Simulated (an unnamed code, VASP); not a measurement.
# Cross-check of PmCl between VASP and the unnamed code, part 2 of 3

One calculation is typed for both programs; each brings its own data sets and cutoff. How far apart do they land? The cell is invented: As first built, before any earlier steps moved the atoms (in the runner's words): it takes the PmI structure with some of its atoms replaced by other elements, volume scaled by an estimate. It may not be a known or stable phase. The cell is taken from a series of VASP runs on this material, whose earlier steps may have relaxed, scaled or displaced it; both programs get it as it stands.

VASP 6.6.1 and the unnamed code.

So far: The starting structure; VASP: single point, LDA.

In doubt: too few empty bands were carried (step 3), so the values of those runs are not to be relied on; a part-filled 4f shell, where there is one, can sit in one of many states, so energies may not be the lowest and differences between runs may mislead; derivatives with an open 4f shell can jump between states, which bears on forces and vibrations.

## 3. The unnamed code: single point, LDA

Level of this step: the unnamed code beside VASP: Kohn-Sham DFT, plane waves, LDA (unnamed code).

The unnamed code runs on its default PAW (the set named soft_2) files.

The same cell, functional (in two slightly different forms), mesh and smearing now go to the unnamed code, which takes its cutoff from its data sets.

input.yaml

```yaml
crystal:
  lattice:
    - [3.5380209137, 0.0, 0.0]
    - [-1.7690104568, 3.0640163969, 0.0]
    - [0.0, 0.0, 4.0269619329]
  atoms:
    - { symbol: Pm, position: [0.0, 0.0, 0.0], spin: 4.0 }
    - { symbol: Cl, position: [0.33333333, 0.66666667, 0.5] }
hamiltonian:
  xc: lda
  pseudopotentials: { kind: paw }
magnetization:
  spin_polarized: true
kpoints:
  mp_grid: { grid: [7, 7, 6] }
scf:
  occupations: { method: fermi_dirac, width: 0.05 }
  n_extra_bands: 4
output:
  forces: true
  stress: true
  eigenvalues: true
```

Command:

```sh
dft run input.yaml --threads 2 --pin off --max-ram 4608MiB --backend cpu --events-out ev --progress --plain --runs-dir out
```

Numbers of over 12 decimals in the logs are rounded to 6 here.

The log of the run:

```text
Warning: the band count 15 (scf.n_extra_bands) hosts the net moment |M| = 4.0000 μB (N_el = 22) but caps the reachable moment at 2·n_bands − N_el = 8.0000 μB, below the 17 bands that the automatic rule leaves for it — a moment growing past the seed, or the majority channel's smearing tail, pins there with fewer empty majority states than that count leaves; raise or omit scf.n_extra_bands unless the cap is intended
Warning: where this run starts from atoms, the 4f shell of Pm (site 0, from 0) starts with a moment of 4.20 μB, by Hund's first rule and in the place of the 4.00 μB that the deck gives it, the electrons of either spin spread evenly over its orbitals. The first iterations hold it so, then one of them chooses the order of the orbitals in the run's own bands; that SCF has its whole band count from the start. To start from spheres of the given moment, with no order chosen, type scf.initial_density.shell_occupations: []
scf.n_extra_bands = 4 over 11 filled bands (N_el = 22.0): the run solves 15 bands
Engine: dft, x86_64-unknown-linux-gnu
Pseudopotentials: kind: paw
Pseudopotential: Pm, paw, valence charge 15, recommended cutoff 590 eV (normal), Pm.paw
Pseudopotential: Cl, paw, valence charge 7, recommended cutoff 420 eV (normal), Cl.paw
Functional definition: SPW92
  exchange = slater_x
  correlation = pw_c
Crystal: 2 atoms, lattice volume = 43.654 Å³
Basis set: ecut = 590 eV, 1401 PW (Γ)
Bands: 15, of which v1, the nominal top of the filled ones, is band 11 counted from 1 (10 counted from 0)
Symmetry: 12 space group operations
Space group: P-6m2 (ITA 187), of the structure as read, at distance tolerance 3.5e-5 Å
Magnetic group: BNS 187.209 (UNI 1439), of the structure as read, at distance tolerance 3.5e-5 Å
k-points: 32 of 294 (time reversal used)
Non-local potential: Pm, projectors of the file, l = 0: 3, l = 1: 3, l = 2: 3, l = 3: 4
Non-local potential: Cl, projectors of the file, l = 0: 2, l = 1: 2, l = 2: 2
PAW form: soft (Blöchl's): semilocal exchange-correlation on the pseudo side does not see the compensation charge
PAW frozen core: Pm, as the file was generated: its core relaxes under this functional
PAW frozen core: Cl, regenerated for the run's functional, and the local potential with it (the file was generated under x = pbe(κ = 0.804, μ = 0.219515), c = pbe(β = 0.066725))
PAW one-centre angular grid: Pm, 590 points (default); XC on 64 Gauss nodes
PAW one-centre angular grid: Cl, 110 points (default); XC on 64 Gauss nodes
Initial density: superposition of atomic densities (chi_scale 0.1, normalization cell)
Initial wavefunctions: pseudopotential atomic-orbital guess
Functional: x = slater, c = lda
SCF iter   1: F=—  HF=-8631.261577 eV  |F-HF|=—  |Δ(HF+E_count)|=         —  Δρ=5.87e-2 (↑4.55e-2 ↓5.87e-2)  dr2=3.73e0  dr2_m=1.08e-1  M=3.280 μB ∫|m|=4.302 μB  β_m=0.30  ethr=3.10e-3  ⟨swp⟩=4.3  Hψ=4129  notcnv=0
preconditioner: auto → none  [metal: Δε(μ)=0.004 eV  Ē_g=10.117 eV  σ=0.050 eV  W_gap=0.02  n_scr=8 (ndim 8)  ℏωp=25.1 eV  f_vac=0.000  D(μ)=12.18/eV (n_scr^D=242)  sad-step TF]
SCF iter   2: F=—  HF=-8629.581276 eV  |F-HF|=—  |Δ(HF+E_count)|=    1.68e0  Δρ=2.24e-2 (↑2.24e-2 ↓1.67e-2)  dr2=4.35e-1  dr2_m=1.13e-1  M=3.984 μB ∫|m|=4.493 μB  β_m=0.32  ethr=3.10e-3  ⟨swp⟩=2.5  Hψ=2002  notcnv=0  defer=69
SCF iter   3: F=—  HF=-8629.269052 eV  |F-HF|=—  |Δ(HF+E_count)|=   3.12e-1  Δρ=1.43e-2 (↑1.43e-2 ↓1.26e-2)  dr2=8.38e-2  dr2_m=5.92e-2  M=4.239 μB ∫|m|=4.477 μB  β_m=0.47  ethr=1.98e-3  ⟨swp⟩=2.2  Hψ=1613  notcnv=0  defer=69
SCF iter   4: F=—  HF=-8629.190257 eV  |F-HF|=—  |Δ(HF+E_count)|=   7.88e-2  Δρ=7.79e-3 (↑6.53e-3 ↓7.79e-3)  dr2=5.27e-3  dr2_m=1.78e-2  M=4.545 μB ∫|m|=4.582 μB  β_m=0.56  ethr=3.81e-4  ⟨swp⟩=2.8  Hψ=2042  notcnv=0  defer=62
SCF iter   5: F=—  HF=-8629.219366 eV  |F-HF|=—  |Δ(HF+E_count)|=         —  Δρ=3.06e-2 (↑3.06e-2 ↓5.81e-3)  dr2=1.67e-2  dr2_m=1.00e-1  M=4.731 μB ∫|m|=4.762 μB  β_m=0.56  ethr=2.39e-5  ⟨swp⟩=2.7  Hψ=1972  notcnv=0  defer=48
Mixer restart at iter 5: flushing history
iteration 5: the lowest order of the open f orbitals that was found in this iteration's bands is taken; no other order was found there
SCF iter   6: F=—  HF=-8629.251341 eV  |F-HF|=—  |Δ(HF+E_count)|=         —  Δρ=3.78e-2 (↑3.78e-2 ↓9.87e-3)  dr2=3.90e-1  dr2_m=1.84e-1  M=5.229 μB ∫|m|=5.244 μB  β_m=0.56  ethr=2.39e-5  ⟨swp⟩=2.9  Hψ=1654  notcnv=0  defer=44
Mixer restart at iter 6: flushing history
SCF iter   7: F=—  HF=-8628.793224 eV  |F-HF|=—  |Δ(HF+E_count)|=         —  Δρ=4.10e-2 (↑4.10e-2 ↓1.12e-2)  dr2=6.47e-1  dr2_m=1.53e-1  M=5.547 μB ∫|m|=5.547 μB  β_m=0.56  ethr=2.39e-5  ⟨swp⟩=5.5  Hψ=4392  notcnv=0  defer=47
Mixer restart at iter 7: flushing history
[...]
SCF iter  18: F=-8629.280224 eV  HF=-8629.280224 eV  |F-HF|=3.19e-9  |Δ(HF+E_count)|=   3.56e-8  Δρ=9.86e-6 (↑9.86e-6 ↓3.59e-6)  dr2=1.32e-8  dr2_m=1.40e-8  M=5.312 μB ∫|m|=5.335 μB  ethr=5.84e-12  ⟨swp⟩=3.6  Hψ=3973  notcnv=0
Mixer restart at iter 18: flushing history
SCF iter  19: F=—  HF=-8629.280229 eV  |F-HF|=—  |Δ(HF+E_count)|=   4.23e-6  Δρ=5.35e-4 (↑5.35e-4 ↓8.49e-6)  dr2=4.99e-6  dr2_m=2.87e-5  M=5.312 μB ∫|m|=5.335 μB  β_m=0.90  ethr=5.84e-12  ⟨swp⟩=5.8  Hψ=5017  notcnv=0
SCF iter  20: F=—  HF=-8629.280231 eV  |F-HF|=—  |Δ(HF+E_count)|=   1.90e-6  Δρ=2.49e-4 (↑2.49e-4 ↓1.27e-5)  dr2=1.37e-6  dr2_m=6.23e-6  M=5.313 μB ∫|m|=5.335 μB  β_m=0.95  ethr=5.84e-12  ⟨swp⟩=3.1  Hψ=3002  notcnv=0
SCF iter  21: F=—  HF=-8629.280230 eV  |F-HF|=—  |Δ(HF+E_count)|=   7.98e-7  Δρ=1.33e-4 (↑1.33e-4 ↓3.65e-5)  dr2=3.41e-6  dr2_m=1.82e-6  M=5.311 μB ∫|m|=5.334 μB  β_m=0.83  ethr=5.84e-12  ⟨swp⟩=4.3  Hψ=2868  notcnv=0
SCF iter  22: F=—  HF=-8629.280230 eV  |F-HF|=—  |Δ(HF+E_count)|=   5.03e-7  Δρ=7.84e-5 (↑7.84e-5 ↓2.36e-5)  dr2=1.63e-6  dr2_m=6.35e-7  M=5.313 μB ∫|m|=5.336 μB  β_m=0.76  ethr=5.84e-12  ⟨swp⟩=4.3  Hψ=2901  notcnv=0
SCF iter  23: F=—  HF=-8629.280231 eV  |F-HF|=—  |Δ(HF+E_count)|=   9.86e-7  Δρ=6.11e-5 (↑6.11e-5 ↓6.24e-6)  dr2=1.13e-7  dr2_m=3.78e-7  M=5.312 μB ∫|m|=5.334 μB  β_m=0.88  ethr=5.84e-12  ⟨swp⟩=3.7  Hψ=2596  notcnv=0
SCF iter  24: F=—  HF=-8629.280231 eV  |F-HF|=—  |Δ(HF+E_count)|=   8.60e-8  Δρ=1.17e-5 (↑1.17e-5 ↓5.35e-6)  dr2=8.88e-8  dr2_m=1.13e-8  M=5.312 μB ∫|m|=5.334 μB  β_m=0.75  ethr=5.84e-12  ⟨swp⟩=3.6  Hψ=2259  notcnv=0
SCF iter  25: F=—  HF=-8629.280231 eV  |F-HF|=—  |Δ(HF+E_count)|=   3.20e-8  Δρ=7.25e-6 (↑7.25e-6 ↓1.77e-6)  dr2=7.36e-9  dr2_m=5.50e-9  M=5.312 μB ∫|m|=5.334 μB  β_m=0.79  ethr=5.84e-12  ⟨swp⟩=3.0  Hψ=2039  notcnv=0
SCF iter  26: F=-8629.280231 eV  HF=-8629.280231 eV  |F-HF|=9.52e-9  |Δ(HF+E_count)|=   7.31e-9  Δρ=8.28e-6 (↑8.28e-6 ↓7.81e-7)  dr2=1.19e-8  dr2_m=7.03e-9  M=5.312 μB ∫|m|=5.334 μB  ethr=5.84e-12  ⟨swp⟩=1.6  Hψ=3466  notcnv=0
SCF 1 converged in 26 iterations: F = -8629.280231 eV  dr2 = 1.19e-8
  greatest PAW one-centre occupation: 0.965 electrons in one spin orbital (limit 2), on the Pm atom at site 0 (counted from 0), in its partial waves of l = 0
WARN: the bands leave out some 5.635e-2 electrons a cell, over the threshold 1e-3 (by scf.eigensolver.empty_state_threshold): the first level above them, at 13.5221 eV, would hold 4.439e-1 of 1 at k-index 0 (spin ↑), k = (0.0000, 0.0000, 0.0000) — raise scf.n_extra_bands (try 19 bands in all)
SCF converged after 26 iterations
the SCF continued from solved bands 1 time: it had met the step criteria, and a check or a search after that, or one behind its result, did not accept the state (scf_continued_from_solved_bands); the iterations above count all of it, but for earlier runs of one resumed from a density
Magnetization: 5.3118 μB (13.6559 up, 8.3441 down)
Absolute magnetization: 5.3345 μB (∫|ρ↑−ρ↓|, with the PAW one-centre terms)
Spin contamination: 0.0138 ħ² per cell (⟨S²⟩ above its minimum at these occupations)
Per-site moments (μB) at R_I (Å): [(4.715448, 1.183137), (0.024477, 1.183137)]
Free energy (F): -8629.280231 eV
Harris-Foulkes:  -8629.280231 eV  (|F-HF|=9.52e-9)
Internal energy: -8629.181689 eV  (E = F + TS)
E sigma→0 (E₀):  -8629.230960 eV
Entropy (-TS):   -0.098542 eV (-49.271 meV/atom)
Fermi energy:    13.510877 eV
--- Per-component energies (eV) ---
  E_band       = 32.530280
  E_kinetic    = 511.821918
  E_local      = -1462.929430  (includes V_loc(G=0)·N_el)
  E_nonlocal   = 547.552221
  E_hartree    = 488.741748
  E_xc         = -659.778999
  E_vxc        = -322.329526  (∫ρ·V_xc dr)
  E_paw        = -6141.093219  (= ΣΔE_a, less E_core_relax)
  E_vpaw       = -219.064425  (= ΣTr[D̂ρ^β], less what the cores' own moments, if any, meet on the grid)
  E_core_relax = -0.074090  (the energy of the cores' relaxation)
  E_aug_tail   = -0.000394  (compensation charges beyond the density's cutoff)
  E_ewald      = -1913.611936
  E_core_change = 0.190492  (= ΣΔE_core)
  E_smearing   = -0.098542  (= −TS)
  E_closure    = 0.000000  (closes the sum)
  Σ components = -8629.280231   (vs F -8629.280231, Δ=0.00e0)
--- Forces (eV/Å), atoms counted from 1 ---
  atom   1  Pm     0.00000000    -0.00000000     0.00000000
  atom   2  Cl    -0.00000000     0.00000000    -0.00000000
  max |Σ_I F_I| component: 1.02e-16 eV/Å
--- Stress (GPa, compression-positive) ---
        0.567890       0.000000      -0.000000
        0.000000       0.567890       0.000000
       -0.000000       0.000000      -0.037504
  P = ⅓ Tr σ = 0.3661 GPa (3.661 kbar)
--- Band table (eV; the first three rows and the last of 64) ---
  k-point 0 ↑: bands = [... 7 lower, 7.9179, 11.0306, 12.7915, 13.2813, 13.2813, 13.4290, 13.4290, 13.5073]
  k-point 1 ↑: bands = [... 7 lower, 7.9111, 11.6188, 12.8766, 13.3050, 13.3050, 13.4714, 13.4714, 13.5223]
  k-point 2 ↑: bands = [... 7 lower, 7.8932, 12.5663, 13.0236, 13.3775, 13.3775, 13.5225, 13.5491, 13.5491]
  k-point 31 ↓: bands = [... 7 lower, 7.4777, 14.9615, 15.9749, 15.9762, 16.1912, 16.2890, 16.3772, 16.3998]
```

Run time: 9 s. Hardware: 2 threads of Intel Xeon 6975P-C (Granite Rapids), shared host; peak memory 0.47 GiB.

The column dr2 measures how far the density is from self-consistency, as an energy; F and HF (Harris–Foulkes) agree once it is small.

The run ends at a pressure of 0.37 GPa.

## 4. Side by side

Known differences besides the potentials themselves: the two LDA forms differ slightly; the cutoff is 590 eV in the unnamed code and 450 eV in VASP; the unnamed code makes its cores anew for this functional, VASP keeps those of its PBE data sets; VASP's log shows a relativistic correction to its local exchange, the unnamed code's none; site moments are counted in spheres of each program's own size; the unnamed code's log warns that its bands leave out some electrons. Total energies have different zeros and are not compared.

Compared:

```tsv
quantity	unnamed code	VASP	difference
pressure (GPa)	0.37	0.06	+0.30
total moment (μB)	5.31	5.23	+0.08
moment on Pm1 (μB)	4.71	4.65	+0.06
```

## 5. VASP: band structure, LDA

A single point gives forces, pressure and levels at one fixed geometry, so differences don't come from the geometry; what else differs is listed under the comparison.

INCAR

```
SYSTEM = PmCl
PREC = Accurate
ENCUT = 450
EDIFF = 1E-06
NELM = 100
ISMEAR = -1
SIGMA = 0.05
LREAL = .FALSE.
ALGO = Normal
GGA = CA
ISPIN = 2
MAGMOM = 4.653 -0.024
LMAXMIX = 6
LORBIT = 11
LWAVE = .FALSE.
LCHARG = .FALSE.
```

POSCAR

```
PmCl
1.0
    3.5380209137      0.0000000000      0.0000000000
   -1.7690104568      3.0640163969      0.0000000000
    0.0000000000      0.0000000000      4.0269619329
Pm Cl
1 1
Direct
    0.0000000000      0.0000000000      0.0000000000
    0.3333333300      0.6666666700      0.5000000000
```

KPOINTS

```
Automatic mesh
0
Gamma
7 7 6
0 0 0
```

KPOINTS_OPT

```
Line mode
16
Line-mode
Reciprocal
  0.00000000   0.00000000   0.00000000 GAMMA
  0.50000000   0.00000000   0.00000000 M

  0.50000000   0.00000000   0.00000000 M
  0.33333333   0.33333333   0.00000000 K

  0.33333333   0.33333333   0.00000000 K
  0.00000000   0.00000000   0.00000000 GAMMA

  0.00000000   0.00000000   0.00000000 GAMMA
  0.00000000   0.00000000   0.50000000 A

  0.00000000   0.00000000   0.50000000 A
  0.50000000   0.00000000   0.50000000 L

  0.50000000   0.00000000   0.50000000 L
  0.33333333   0.33333333   0.50000000 H

  0.33333333   0.33333333   0.50000000 H
  0.00000000   0.00000000   0.50000000 A

  0.50000000   0.00000000   0.50000000 L
  0.50000000   0.00000000   0.00000000 M

  0.33333333   0.33333333   0.00000000 K
  0.33333333   0.33333333   0.50000000 H
```

PAW data sets: Pm and Cl (PBE family, release 64).

Command:

```sh
mpirun -np 1 vasp_std
```

The log of the run:

```text
[banner, memory and clock lines left out]
running    1 mpi-ranks, on    1 nodes
[...]
[... a notice as in an earlier step ...]

 LDA part: xc-table for (Slater(with rela. corr.)+CA(PZ))
 , standard interpolation
 POSCAR, INCAR and KPOINTS ok, starting setup
[...]
entering main loop
       N       E                     dE             d eps       ncg     rms          rms(c)
DAV:   1     0.175745844472E+03    0.17575E+03   -0.88857E+03  2184   0.178E+03
DAV:   2     0.967977795750E+01   -0.16607E+03   -0.15643E+03  2698   0.278E+02
DAV:   3    -0.115334298920E+02   -0.21213E+02   -0.20678E+02  3055   0.126E+02
DAV:   4    -0.125938649260E+02   -0.10604E+01   -0.10133E+01  3411   0.252E+01
[...]
DAV:  19    -0.136733936060E+02    0.40130E-05   -0.60800E-05  3213   0.580E-02    0.135E-02
DAV:  20    -0.136733993073E+02   -0.57013E-05   -0.24599E-05  2580   0.273E-02    0.120E-02
DAV:  21    -0.136733989600E+02    0.34734E-06   -0.19356E-06  1393   0.142E-02
   1 F= -.13673399E+02 E0= -.13618921E+02  d E =-.108957E+00  mag=     5.2279
 Start KPOINTS_OPT (optional k-point list driver)
k-point batch [1-32\144]
       N       E                     dE             ncg
DAV:   1     0.370973874064E+04   -0.13388E+05     2208
DAV:   2    -0.172210092471E+04   -0.54318E+04     2665
DAV:   3    -0.241004034554E+04   -0.68794E+03     2927
DAV:   4    -0.245869594710E+04   -0.48656E+02     3588
[...]
DAV:   9    -0.246105223663E+04   -0.11156E-04     2208
DAV:  10    -0.246105223777E+04   -0.11329E-05     2080
DAV:  11    -0.246105223794E+04   -0.17331E-06     1872
[...]
k-point batch [129-144\144]
       N       E                     dE             ncg
DAV:   1     0.137926154740E+05   -0.11311E+05     1128
DAV:   2     0.112824480388E+05   -0.25102E+04     1339
DAV:   3     0.109803184607E+05   -0.30213E+03     1578
DAV:   4     0.109600937518E+05   -0.20225E+02     1774
[...]
DAV:   8     0.109591461495E+05   -0.49827E-04     1744
DAV:   9     0.109591461480E+05   -0.14491E-05     1160
DAV:  10     0.109591461479E+05   -0.13203E-06      856
```

Hardware: 1 MPI rank of Intel Xeon Platinum 8375C at 2.90GHz (Ice Lake), shared host.

OUTCAR, selected parts (step 5):

```text
  Total        0.0015107      0.0015107     -0.0243971      0.0000000      0.0000000      0.0000000
  in kB        0.0554445      0.0554445     -0.8954052      0.0000000      0.0000000      0.0000000
  external PRESSURE =      -0.2615054 kB  Pullay stress =       0.0000000 kB

 POSITION                                       TOTAL-FORCE (eV/Angst)
 -----------------------------------------------------------------------------------
      0.00000      0.00000      0.00000        -0.000000     -0.000000      0.000000
     -0.00000      2.04268      2.01348         0.000000      0.000000      0.000000
 -----------------------------------------------------------------------------------
    total drift:                                0.000016     -0.000010     -0.000000

  FREE ENERGIE OF THE ION-ELECTRON SYSTEM (eV)
  ---------------------------------------------------
  free  energy   TOTEN  =       -13.6733989600 eV

  energy  without entropy=      -13.5644424084  energy(sigma->0) =      -13.61892068

[... 3 parts as in an earlier step ...]

[... 1 further part left out ...]
[key lines of the parts left out:]
E-fermi :   8.3761
```

Spin-orbit coupling is off here; with elements this heavy it splits and shifts levels by tenths of an eV or more.

## 6. The unnamed code: band structure, LDA

The same cell, functional (in two slightly different forms), mesh and smearing now go to the unnamed code, which takes its cutoff from its data sets.

The cell is taken from a series of VASP runs on this material, whose earlier steps may have relaxed, scaled or displaced it; both programs get it as it stands.

input.yaml

```yaml
crystal:
  lattice:
    - [3.5380209137, 0.0, 0.0]
    - [-1.7690104568, 3.0640163969, 0.0]
    - [0.0, 0.0, 4.0269619329]
  atoms:
    - { symbol: Pm, position: [0.0, 0.0, 0.0], spin: 4.653 }
    - { symbol: Cl, position: [0.33333333, 0.66666667, 0.5], spin: -0.024 }
hamiltonian:
  xc: lda
  pseudopotentials: { kind: paw }
magnetization:
  spin_polarized: true
kpoints:
  mp_grid: { grid: [7, 7, 6] }
  band_path:
    path:
      - [0.0, 0.0, 0.0]
      - [0.13333, 0.0, 0.0]
      - [0.3, 0.0, 0.0]
      - [0.46667, 0.0, 0.0]
      - [0.46667, 0.06667, 0.0]
      - [0.41111, 0.17778, 0.0]
      - [0.35556, 0.28889, 0.0]
      - [0.28889, 0.28889, 0.0]
      - [0.17778, 0.17778, 0.0]
      - [0.06667, 0.06667, 0.0]
      - [0.0, 0.0, 0.03333]
      - [0.0, 0.0, 0.2]
      - [0.0, 0.0, 0.36667]
      - [0.0, 0.0, 0.5]
      - [0.16667, 0.0, 0.5]
      - [0.3, 0.0, 0.5]
      - [0.46667, 0.0, 0.5]
      - [0.46667, 0.06667, 0.5]
      - [0.41111, 0.17778, 0.5]
      - [0.35556, 0.28889, 0.5]
      - [0.28889, 0.28889, 0.5]
      - [0.17778, 0.17778, 0.5]
      - [0.06667, 0.06667, 0.5]
      - [0.5, 0.0, 0.46667]
      - [0.5, 0.0, 0.3]
      - [0.5, 0.0, 0.13333]
      - [0.33333, 0.33333, 0.0]
      - [0.33333, 0.33333, 0.16667]
      - [0.33333, 0.33333, 0.33333]
      - [0.33333, 0.33333, 0.5]
    npoints: 1
scf:
  occupations: { method: fermi_dirac, width: 0.05 }
  n_extra_bands: 7
output:
  forces: true
  stress: true
  eigenvalues: true
```

Command:

```sh
dft run input.yaml --threads 2 --pin off --max-ram 4608MiB --backend cpu --events-out ev --progress --plain --runs-dir out
```

The log of the run:

```text
[...]
Crystal: 2 atoms, lattice volume = 43.654 Å³
Basis set: ecut = 590 eV, 1401 PW (Γ)
Bands: 18, of which v1, the nominal top of the filled ones, is band 11 counted from 1 (10 counted from 0)
Symmetry: 12 space group operations
[...]
k-points: 32 of 294 (time reversal used)
[...]
k-point 1 ↑: bands = [... 7 lower, 7.9113, 11.6164, 12.8769, 13.3049, 13.3049, 13.4728, 13.4728, 13.5245, ... 3 higher]
  k-point 2 ↑: bands = [... 7 lower, 7.8934, 12.5649, 13.0244, 13.3777, 13.3777, 13.5247, 13.5502, 13.5502, ... 3 higher]
  k-point 31 ↓: bands = [... 7 lower, 7.4790, 14.9658, 15.9747, 15.9799, 16.1940, 16.2936, 16.3804, 16.4044, ... 3 higher]
[key lines of the parts left out:]
SCF converged after 19 iterations
Magnetization: 5.3212 μB (13.6606 up, 8.3394 down)
Free energy (F): -8629.283254 eV
Fermi energy:    13.507870 eV
P = ⅓ Tr σ = 0.4312 GPa (4.312 kbar)
```

Run time: 9.2 s. Hardware: 2 threads; peak memory 0.48 GiB; 17 s of CPU time.

## 7. Comparison

The two programs side by side:

```tsv
quantity	unnamed code	VASP	difference
pressure (GPa)	0.43	-0.03	+0.46
total moment (μB)	5.32	5.23	+0.09
moment on Pm1 (μB)	4.72	4.65	+0.07
```

(Part 2 of 3 ends here.)

[Lines on the potential files, build, host, timing and source positions are cut from VASP's logs without a mark.]

[Logs are printed without paths, hosts, clocks, repeated set-up lines and the standing remarks that a program may print on its own settings, such as how far it seeks lower states.]

[Hosts, paths, dates, database ids (printed as entryN), source tags and the programs' standing remarks are cut or masked in the printed files.]

[The remark on too few empty bands rests on warnings of the unnamed-code runs; the VASP runs of these pairs gave none.]
